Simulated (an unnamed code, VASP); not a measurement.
**O in two plane-wave programs**

Wanted: the spread between two codes on one cell, functional and k mesh. The cell is taken from a series of runs on this material, whose earlier steps may have relaxed, scaled, displaced or heated it; both programs get it as it stands.

Program: the unnamed code. Level of theory: plane waves, with VASP 6.6.1 beside it; PBE and RPBE. Results are calculated unless marked as measured.

**1. The starting structure**

The structure is cubic, space group Fd-3m (No. 227). The conventional cell has a = 4.404 Å, b = 4.404 Å, c = 4.404 Å, α = 90.00°, β = 90.00°, γ = 90.00°. Nearest to O lie 4 O at 1.91 Å.

**2. VASP: zone-centre phonons, PBE**

Second derivatives magnify differences that forces hide, and they need a tight electronic threshold.

Lines of VASP's logs that name or quote its potential files are left out.

INCAR

```
SYSTEM = O
PREC = Accurate
ENCUT = 600
EDIFF = 1E-08
NELM = 120
ISMEAR = 1
SIGMA = 0.15
LREAL = .FALSE.
ALGO = Normal
GGA = PE
NBANDS = 12
LORBIT = 11
LWAVE = .FALSE.
LCHARG = .FALSE.
ISIF = 2
IBRION = 8
LASPH = .TRUE.
GGA_COMPAT = .FALSE.
KPAR = 2
```

POSCAR

```
O
1.0
    0.0000000000      2.2021560841      2.2021560841
    2.2021560841      0.0000000000      2.2021560841
    2.2021560841      2.2021560841      0.0000000000
O
2
Direct
    0.2500000000      0.2500000000      0.2500000000
    0.0000000000      0.0000000000      0.0000000000
```

KPOINTS

```
Automatic mesh
0
Gamma
16 16 16
0 0 0
```

The projector-augmented-wave data sets are O (PBE family, release 64).

Run with:

```
> mpirun -np 2 vasp_std
```

Numbers of over 12 decimals in the logs are rounded to 6 here.

The program printed:

```text
[banner, memory and clock lines left out]
running    2 mpi-ranks, on    1 nodes
 distrk:  each k-point on    1 cores,    2 groups
 distr:  one band on    1 cores,    1 groups

 POSCAR found type information on POSCAR O
 POSCAR found :  1 types and       2 ions
 LDA part: xc-table for (Slater+PW92), standard interpolation
 POSCAR, INCAR and KPOINTS ok, starting setup
 FFT: planning ... GRIDC
 FFT: planning ... GRID_SOFT
 FFT: planning ... GRID
 WAVECAR not read
 entering main loop
       N       E                     dE             d eps       ncg     rms          rms(c)
DAV:   1     0.415545023509E+02    0.41555E+02   -0.71161E+03  3496   0.105E+03
DAV:   2    -0.472758975117E+01   -0.46282E+02   -0.44145E+02  4408   0.203E+02
DAV:   3    -0.618431316800E+01   -0.14567E+01   -0.14379E+01  3952   0.328E+01
DAV:   4    -0.618879957740E+01   -0.44864E-02   -0.44862E-02  3712   0.224E+00
DAV:   5    -0.618881487704E+01   -0.15300E-04   -0.15300E-04  3960   0.123E-01    0.613E-01
DAV:   6    -0.619026858043E+01   -0.14537E-02   -0.30508E-04  3712   0.225E-01    0.377E-01
DAV:   7    -0.619140747698E+01   -0.11389E-02   -0.90804E-04  3524   0.377E-01    0.274E-02
DAV:   8    -0.619144689369E+01   -0.39417E-04   -0.38829E-05  3612   0.510E-02    0.947E-03
DAV:   9    -0.619145447156E+01   -0.75779E-05   -0.44073E-06  3540   0.205E-02    0.177E-03
DAV:  10    -0.619145453729E+01   -0.65728E-07   -0.51282E-07  3624   0.663E-03    0.659E-04
DAV:  11    -0.619145465101E+01   -0.11372E-06   -0.40525E-08  3660   0.200E-03    0.265E-04
DAV:  12    -0.619145467481E+01   -0.23797E-07   -0.33931E-09  2552   0.613E-04    0.189E-05
DAV:  13    -0.619145467145E+01    0.33554E-08   -0.24429E-10  1772   0.170E-04
   1 F= -.61914547E+01 E0= -.61915826E+01  d E =0.383748E-03
 Linear response reoptimize wavefunctions to high precision
DAV:   1    -0.619145467161E+01   -0.16371E-09   -0.82904E-12  1784   0.353E-05
DAV:   2    -0.619145467162E+01   -0.75033E-11   -0.14061E-13  1772   0.104E-05
 Linear response DOF=           1
 Linear response progress:
  Degree of freedom:   1/  1
       N       E                     dE             d eps       ncg     rms          rms(c)
RMM:   1    -0.365147236409E+00   -0.36515E+00    0.44520E-02 26777   0.418E+00
RMM:   2    -0.357874989177E+00    0.72722E-02   -0.39386E-03 23403   0.590E-01    0.469E-01
RMM:   3    -0.356921462667E+00    0.95353E-03   -0.43620E-04 25845   0.173E-01    0.209E-01
RMM:   4    -0.357819302606E+00   -0.89784E-03   -0.23663E-04 25513   0.130E-01    0.107E-02
RMM:   5    -0.358061189188E+00   -0.24189E-03   -0.33916E-06 25479   0.169E-02    0.256E-03
RMM:   6    -0.358069911088E+00   -0.87219E-05   -0.59773E-07 25682   0.229E-03    0.152E-03
RMM:   7    -0.358072307941E+00   -0.23969E-05    0.54091E-07 25803   0.122E-03    0.825E-04
RMM:   8    -0.358075491546E+00   -0.31836E-05   -0.22540E-07 25111   0.919E-04    0.994E-05
RMM:   9    -0.358075726046E+00   -0.23450E-06   -0.66372E-09 24036   0.215E-04    0.272E-05
RMM:  10    -0.358075300311E+00    0.42573E-06   -0.62329E-10 26196   0.449E-05    0.668E-06
RMM:  11    -0.358075345388E+00   -0.45077E-07    0.76440E-10 25351   0.101E-05    0.163E-06
RMM:  12    -0.358075353733E+00   -0.83452E-08   -0.20778E-11 21348   0.385E-06    0.465E-07
 first order change of Fermi-energy   0.50688E-04
 force on displaced ion       1 direction 1 :  23.436   0.000   0.000
 Linear response finished
```

From OUTCAR (step 2):

```text
ion  position               nearest neighbor table
   1  0.250  0.250  0.250-   2 1.91   2 1.91   2 1.91   2 1.91
   2  0.000  0.000  0.000-   1 1.91   1 1.91   1 1.91   1 1.91

  LATTYP: Found a face centered cubic cell.
 ALAT       =     4.4043121682

 Subroutine GETGRP returns: Found 48 space group operations
 (whereof 24 operations were pure point group operations)

The static configuration has the point symmetry T_d .
 The point group associated with its full space group is O_h .

 Found    145 irreducible k-points:

   k-points           NKPTS =    145   k-points in BZ     NKDIM =    145   number of bands    NBANDS=     12

   dimension x,y,z NGX =    28 NGY =   28 NGZ =   28
   dimension x,y,z NGXF=    56 NGYF=   56 NGZF=   56

   ENCUT  =  600.0 eV  44.10 Ry    6.64 a.u.   6.22  6.22  6.22*2*pi/ulx,y,z

   NELECT =      12.0000    total number of electrons

 k-points in reciprocal lattice and weights: Automatic mesh
   0.00000000  0.00000000  0.00000000       0.000
   0.06250000  0.00000000  0.00000000       0.002
   0.12500000  0.00000000  0.00000000       0.002
   0.18750000  0.00000000  0.00000000       0.002
   0.25000000  0.00000000  0.00000000       0.002
   0.31250000  0.00000000  0.00000000       0.002
   0.37500000  0.00000000  0.00000000       0.002
   0.43750000  0.00000000  0.00000000       0.002
   0.50000000  0.00000000  0.00000000       0.001
[...]
-0.31250000  0.50000000  0.18750000       0.003
  -0.25000000  0.50000000  0.25000000       0.001

 average (electrostatic) potential at core
       1 -76.7167       2 -76.7167

  Total       -0.0352259     -0.0352259     -0.0352259      0.0000000     -0.0000000      0.0000000
  in kB       -2.6423959     -2.6423959     -2.6423959      0.0000000     -0.0000000      0.0000000
  external PRESSURE =      -2.6423959 kB  Pullay stress =       0.0000000 kB

  energy-cutoff  :      600.00
  volume of cell :       21.36
      direct lattice vectors                 reciprocal lattice vectors
     0.000000000  2.202156084  2.202156084    -0.227050209  0.227050209  0.227050209
     2.202156084  0.000000000  2.202156084     0.227050209 -0.227050209  0.227050209
     2.202156084  2.202156084  0.000000000     0.227050209  0.227050209 -0.227050209

 POSITION                                       TOTAL-FORCE (eV/Angst)
 -----------------------------------------------------------------------------------
      1.10108      1.10108      1.10108        -0.000000     -0.000000     -0.000000
      0.00000      0.00000      0.00000         0.000000      0.000000      0.000000
 -----------------------------------------------------------------------------------
    total drift:                                0.000000      0.000000      0.000000

 Eigenvectors and eigenvalues of the dynamical matrix
 ----------------------------------------------------

   1 f  =    0.000000 THz     0.000000 2PiTHz    0.000000 cm-1     0.000000 meV
             X         Y         Z           dx          dy          dz
      1.101078  1.101078  1.101078     0.000000   -0.707107    0.000000
      0.000000  0.000000  0.000000     0.000000   -0.707107    0.000000

   2 f  =    0.000000 THz     0.000000 2PiTHz    0.000000 cm-1     0.000000 meV
             X         Y         Z           dx          dy          dz
      1.101078  1.101078  1.101078    -0.707107    0.000000    0.000000
      0.000000  0.000000  0.000000    -0.707107    0.000000    0.000000

   3 f  =    0.000000 THz     0.000000 2PiTHz    0.000000 cm-1     0.000000 meV
             X         Y         Z           dx          dy          dz
      1.101078  1.101078  1.101078     0.000000    0.000000   -0.707107
      0.000000  0.000000  0.000000     0.000000    0.000000   -0.707107

   4 f/i=   26.757450 THz   168.122016 2PiTHz  892.532456 cm-1   110.659871 meV
             X         Y         Z           dx          dy          dz
      1.101078  1.101078  1.101078     0.000000    0.707107    0.000000
      0.000000  0.000000  0.000000     0.000000   -0.707107    0.000000

   5 f/i=   26.757450 THz   168.122016 2PiTHz  892.532456 cm-1   110.659871 meV
             X         Y         Z           dx          dy          dz
      1.101078  1.101078  1.101078     0.000000    0.000000   -0.707107
      0.000000  0.000000  0.000000     0.000000    0.000000    0.707107

   6 f/i=   26.757450 THz   168.122016 2PiTHz  892.532456 cm-1   110.659871 meV
             X         Y         Z           dx          dy          dz
      1.101078  1.101078  1.101078    -0.707107    0.000000    0.000000
      0.000000  0.000000  0.000000     0.707107    0.000000    0.000000

 ELASTIC MODULI CONTR FROM IONIC RELAXATION (kBar)
 Direction    XX          YY          ZZ          XY          YZ          ZX
 --------------------------------------------------------------------------------
 XX           0.0000      0.0000      0.0000      0.0000      0.0000      0.0000
 YY           0.0000      0.0000      0.0000      0.0000      0.0000      0.0000
 ZZ           0.0000      0.0000      0.0000      0.0000      0.0000      0.0000
 XY           0.0000      0.0000      0.0000      0.0000      0.0000      0.0000
 YZ           0.0000      0.0000      0.0000      0.0000      0.0000      0.0000
 ZX           0.0000      0.0000      0.0000      0.0000      0.0000      0.0000
 --------------------------------------------------------------------------------
```

Energies printed during the response cycles are not total energies of the cell.

**3. The unnamed code: zone-centre phonons, PBE**

The unnamed code runs on its default PAW (the set named soft_2) files.

The same cell, functional, mesh and smearing now go to the unnamed code, which takes its cutoff from its data sets.

input.yaml

```yaml
crystal:
  lattice:
    - [0.0, 2.2021560841, 2.2021560841]
    - [2.2021560841, 0.0, 2.2021560841]
    - [2.2021560841, 2.2021560841, 0.0]
  atoms:
    - { symbol: O, position: [0.25, 0.25, 0.25] }
    - { symbol: O, position: [0.0, 0.0, 0.0] }
kpoints:
  mp_grid: { grid: [16, 16, 16] }
hamiltonian:
  xc: pbe
scf:
  occupations: { method: methfessel_paxton, width: 0.15 }
output:
  eigenvalues: true
phonons:
  method: dfpt
  qmesh: [2, 2, 2]
  temperatures: { t_max: 1000, t_step: 50 }
  qpath:
    path:
      - [[0.0, 0.0, 0.0], [0.5, 0.0, 0.5], [0.625, 0.25, 0.625]]
      - [[0.375, 0.375, 0.75], [0.0, 0.0, 0.0], [0.5, 0.5, 0.5], [0.5, 0.25, 0.75], [0.5, 0.0, 0.5]]
    npoints: 10
```

Run with:

```
> dft run input.yaml --threads 4 --pin off --max-ram 7168MiB --backend cpu --events-out ev --progress --plain --runs-dir out
```

The program printed:

```text
Engine: dft, aarch64-unknown-linux-gnu
Pseudopotentials: kind: paw
Pseudopotential: O, paw, valence charge 6, recommended cutoff 420 eV (normal), O.paw
Functional definition: PBE
  parameter kappa = 0.804
  parameter beta = 0.066725
  exchange = pbe_x(kappa = kappa, mu = beta*pi^2/3)
  correlation = pbe_c(beta = beta)
Crystal: 2 atoms, lattice volume = 21.359 Å³
Basis set: ecut = 420 eV, 411 PW (Γ), exchange–correlation on 48×48×48 points (8 copies of the dense FFT grid, shifted against one another)
Bands: 10, of which v1, the nominal top of the filled ones, is band 6 counted from 1 (5 counted from 0)
Symmetry: 48 space group operations
k-points: 145 of 4096
Non-local potential: O, projectors of the file, l = 0: 2, l = 1: 2, l = 2: 1
PAW form: soft (Blöchl's): semilocal exchange-correlation on the pseudo side does not see the compensation charge
PAW one-centre angular grid: O, 110 points (default); XC on 64 Gauss nodes
Initial density: superposition of atomic densities (neutral atoms: chi_scale 0, normalization atom), corrected by the library's trained network
Initial wavefunctions: pseudopotential atomic-orbital guess
Functional: x = pbe(κ = 0.804, μ = 0.219515), c = pbe(β = 0.066725)
SCF iter   1: F=—  HF=-1126.082957 eV  |F-HF|=—  |Δ(HF+E_count)|=         —  Δρ=4.72e-3  dr2=3.89e-3  ethr=1.77e-3  ⟨swp⟩=4.9  Hψ=8105  notcnv=0
preconditioner: auto → LDOS  [metal: Δε(μ)=0.071 eV  Ē_g=15.975 eV  σ=0.150 eV  W_gap=0.37  n_scr=8 (ndim 8)  ℏωp=27.8 eV  f_vac=0.035  D(μ)=1.36/eV (n_scr^D=14)  β→1.0]
SCF iter   2: F=—  HF=-1126.084199 eV  |F-HF|=—  |Δ(HF+E_count)|=   1.24e-3  S|Δr|=    0.00e0  Δρ=1.02e-3  dr2=9.06e-5  ethr=3.24e-5  ⟨swp⟩=2.0  Hψ=3807  notcnv=0
SCF iter   3: F=—  HF=-1126.084284 eV  |F-HF|=—  |Δ(HF+E_count)|=   8.54e-5  S|Δr|=    0.00e0  Δρ=2.59e-4  dr2=9.06e-6  ethr=7.55e-7  ⟨swp⟩=2.8  Hψ=2398  notcnv=0
SCF iter   4: F=—  HF=-1126.084280 eV  |F-HF|=—  |Δ(HF+E_count)|=   3.89e-6  S|Δr|=    0.00e0  Δρ=2.65e-5  dr2=4.46e-8  ethr=7.55e-8  ⟨swp⟩=2.1  Hψ=2305  notcnv=0
SCF iter   5: F=—  HF=-1126.084280 eV  |F-HF|=—  |Δ(HF+E_count)|=   5.61e-9  S|Δr|=    0.00e0  Δρ=1.14e-6  dr2=1.03e-10  ethr=3.71e-10  ⟨swp⟩=2.0  Hψ=2337  notcnv=0
SCF iter   6: F=-1126.084280 eV  HF=-1126.084280 eV  |F-HF|=4.55e-13  |Δ(HF+E_count)|=  6.82e-10  S|Δr|=    0.00e0  Δρ=6.87e-8  dr2=5.09e-13  ethr=1.00e-12  ⟨swp⟩=5.0  Hψ=5593  notcnv=0
SCF 1 converged in 6 iterations: F = -1126.084280 eV  dr2 = 5.09e-13
  greatest PAW one-centre occupation: 0.910 electrons in one spin orbital (limit 2), on the O atom at site 1 (counted from 0), in its partial waves of l = 0
NSCF: frozen V_eff on 145 k-points
WARN: eigensolver did not converge in 3 slots of this pass, the one above among them; of largest residual over every band (k=2): 1 band(s) unlocked (lowest unlocked band 9, counted from 0; max residual 1.12e-4 eV among the unlocked bands, 1.12e-4 eV over every band); of lowest unlocked band (k=0): band 9
NSCF: frozen V_eff on 349 k-points
DFPT response loops at q = (0, 0, 0) (fractional): preconditioner auto → Kerker (q_TF=auto, 2.478 Å⁻¹) (partly filled bands, converged f_vac=0.070); β = 1.00, the filter's whole step (`scf.mixing.beta` (0.50) is not read by the response loops under this deck's `scf.mixing.preconditioner`; to damp them name `kerker` or `kerker_dos`, under which they read `scf.mixing.beta`, and type it under 1.00, their step now; both keys bind the ground state too); Broyden in place of MSR1
NSCF: frozen V_eff on 2196 k-points
DFPT response loops at q = (0, 0, -0.5) (fractional): mixed as the last ones told, above
NSCF: frozen V_eff on 1242 k-points
DFPT response loops at q = (0, -0.5, -0.5) (fractional): mixed as the last ones told, above
SCF converged after 6 iterations
Stability not checked: this state was not tested for a lower state beside it, because cold or Methfessel-Paxton smearing, or corrected tetrahedra, fill the levels in a way that the test cannot read (fill_not_monotonic; see scf.lower_state_search)
Free energy (F): -1126.084280 eV
Harris-Foulkes:  -1126.084280 eV  (|F-HF|=4.55e-13)
Internal energy: -1126.084674 eV  (E = F + TS)
E sigma→0 (E₀):  -1126.084378 eV
Entropy (-TS):   0.000393 eV (0.197 meV/atom)
Fermi energy:    2.584023 eV
--- Per-component energies (eV) ---
  E_band       = -69.573008
  E_kinetic    = 333.767564
  E_local      = -684.591888  (includes V_loc(G=0)·N_el)
  E_nonlocal   = 96.494396
  E_hartree    = 215.980522
  E_xc         = -143.124556
  E_vxc        = -182.256898  (∫ρ·V_xc dr)
  E_paw        = -310.588907  (= ΣΔE_a)
  E_vpaw       = -64.951164  (= ΣTr[D̂ρ^β])
  E_aug_tail   = 0.003952  (compensation charges beyond the density's cutoff)
  E_ewald      = -634.025757
  E_smearing   = 0.000393  (= −TS)
  E_closure    = -0.000000  (closes the sum)
  Σ components = -1126.084280   (vs F -1126.084280, Δ=0.00e0)
--- Band table (eV; the first three rows and the last of 145) ---
  k-point 0: bands = ["-18.7992", "-11.0265", "-1.1566", "-1.1566", "-1.1566", "1.9611", "1.9611", "1.9611", "12.4676", "26.2674"]
  k-point 1: bands = ["-18.7541", "-11.1108", "-1.2043", "-1.2043", "-1.1969", "2.0027", "2.0157", "2.0157", "12.5958", "25.3982"]
  k-point 2: bands = ["-18.6211", "-11.3535", "-1.3312", "-1.3312", "-1.3209", "2.1375", "2.1613", "2.1613", "12.9519", "24.4700"]
  k-point 144: bands = ["-15.4310", "-15.4310", "-3.5007", "-3.5007", "1.1231", "1.1231", "4.0145", "4.0145", "16.1947", "16.1947"]
--- Phonons (Γ-DFPT): 1 representative perturbation + reference (Σ response iterations 4) ---
  ASR residual: 1.369e-5 → 0.000e0 eV/Å²; symmetrization residual: 2.380e-13 eV/Å²
  ASR residual per site (eV/Å²): 1.37e-5 1.37e-5
  Γ frequencies (cm⁻¹): -900.25 -900.25 -900.25 0.00 0.00 0.00
--- Phonons (arbitrary-q DFPT): 3 irreducible q on the 2×2×2 mesh ---
  q = [0.0000, 0.0000, 0.0000] (star 1, of the zone-centre solve; hermiticity 7.21e-16, symmetrization 9.54e-15): -900.25 -900.25 -900.25 0.00 0.00 0.00
  q = [0.0000, 0.0000, -0.5000] (star 4, 1 solved perturbation on 1098 of 4096 k-point pairs; hermiticity 3.46e-14, symmetrization 1.84e-14): -855.18 -855.18 -241.35 -47.24 -47.24 317.91
  q = [0.0000, -0.5000, -0.5000] (star 3, 2 solved perturbations in 970 linear systems a pass and spin channel, the states on 621 of 4096 k-point pairs; hermiticity 1.83e-14, symmetrization 1.84e-14): -627.81 -627.81 -97.22 -97.22 203.33 203.33
  sum rule: each row above includes the acoustic sum rule's correction from the zone centre's row sums; it moved no ω² by more than (0.48 cm⁻¹)²
  mesh force constants: q→R imaginary residual 2.43e-17; ASR residual 1.369e-5 → 0.000e0 eV/Å²; symmetrization residual 7.550e-15 eV/Å²
  interpolated dispersion: 62 rows × 6 modes
  density of states and harmonic sums: on the 24×24×24 q-mesh, interpolated from the force constants of a 2×2×2 supercell (no non-analytic term)
  largest difference from the sums on the solved wave vectors: F 1.54e-1 eV, S 2.43e-4 and C_V 8.83e-5 eV/K
  zero-point energy: 0.030635 eV/cell   skipped modes (ω ≤ 0): 1536, of them read as no rigid motion or as one in doubt: 1533 (3.716e0 modes/cell left out, lowest -900.25 cm⁻¹)   left out of the sums: 6.19e-1 of the cell's modes: C_V's classical limit lies that fraction below 3 k_B per atom; for a crystal, a wire or a layer, F and S can be off by more, and a phonons.interpolated_qmesh denser along its periods is the remedy for the sampling
```

It took 17 s on 4 threads of Arm Neoverse V2, shared host.

**4. Comparison**

Known differences besides the potentials themselves: VASP's run holds the zone centre alone; the cutoff is 420 eV in the unnamed code and 600 eV in VASP. Total energies have different zeros and are not compared.

Compared:

```csv
quantity,unnamed code,VASP,difference
"optical mode 1 to 3 (imaginary, printed as negative) (cm⁻¹)",-900.2,-892.5,-7.7
```

Modes are paired by rising frequency, not by their patterns, so a pair may set unlike modes beside each other; they are those without the splitting of longitudinal modes.

(Continued in part 2 of 2.)

[Lines on the potential files, build, host, timing and source positions are cut from VASP's logs without a mark.]

[Logs are printed without paths, hosts, clocks, repeated set-up lines and the standing remarks that a program may print on its own settings, such as how far it seeks lower states.]

[Hosts, paths, dates, database ids (printed as entryN), source tags and the programs' standing remarks are cut or masked in the printed files.]

[VASP runs that did not converge can be left out without a line of their own.]
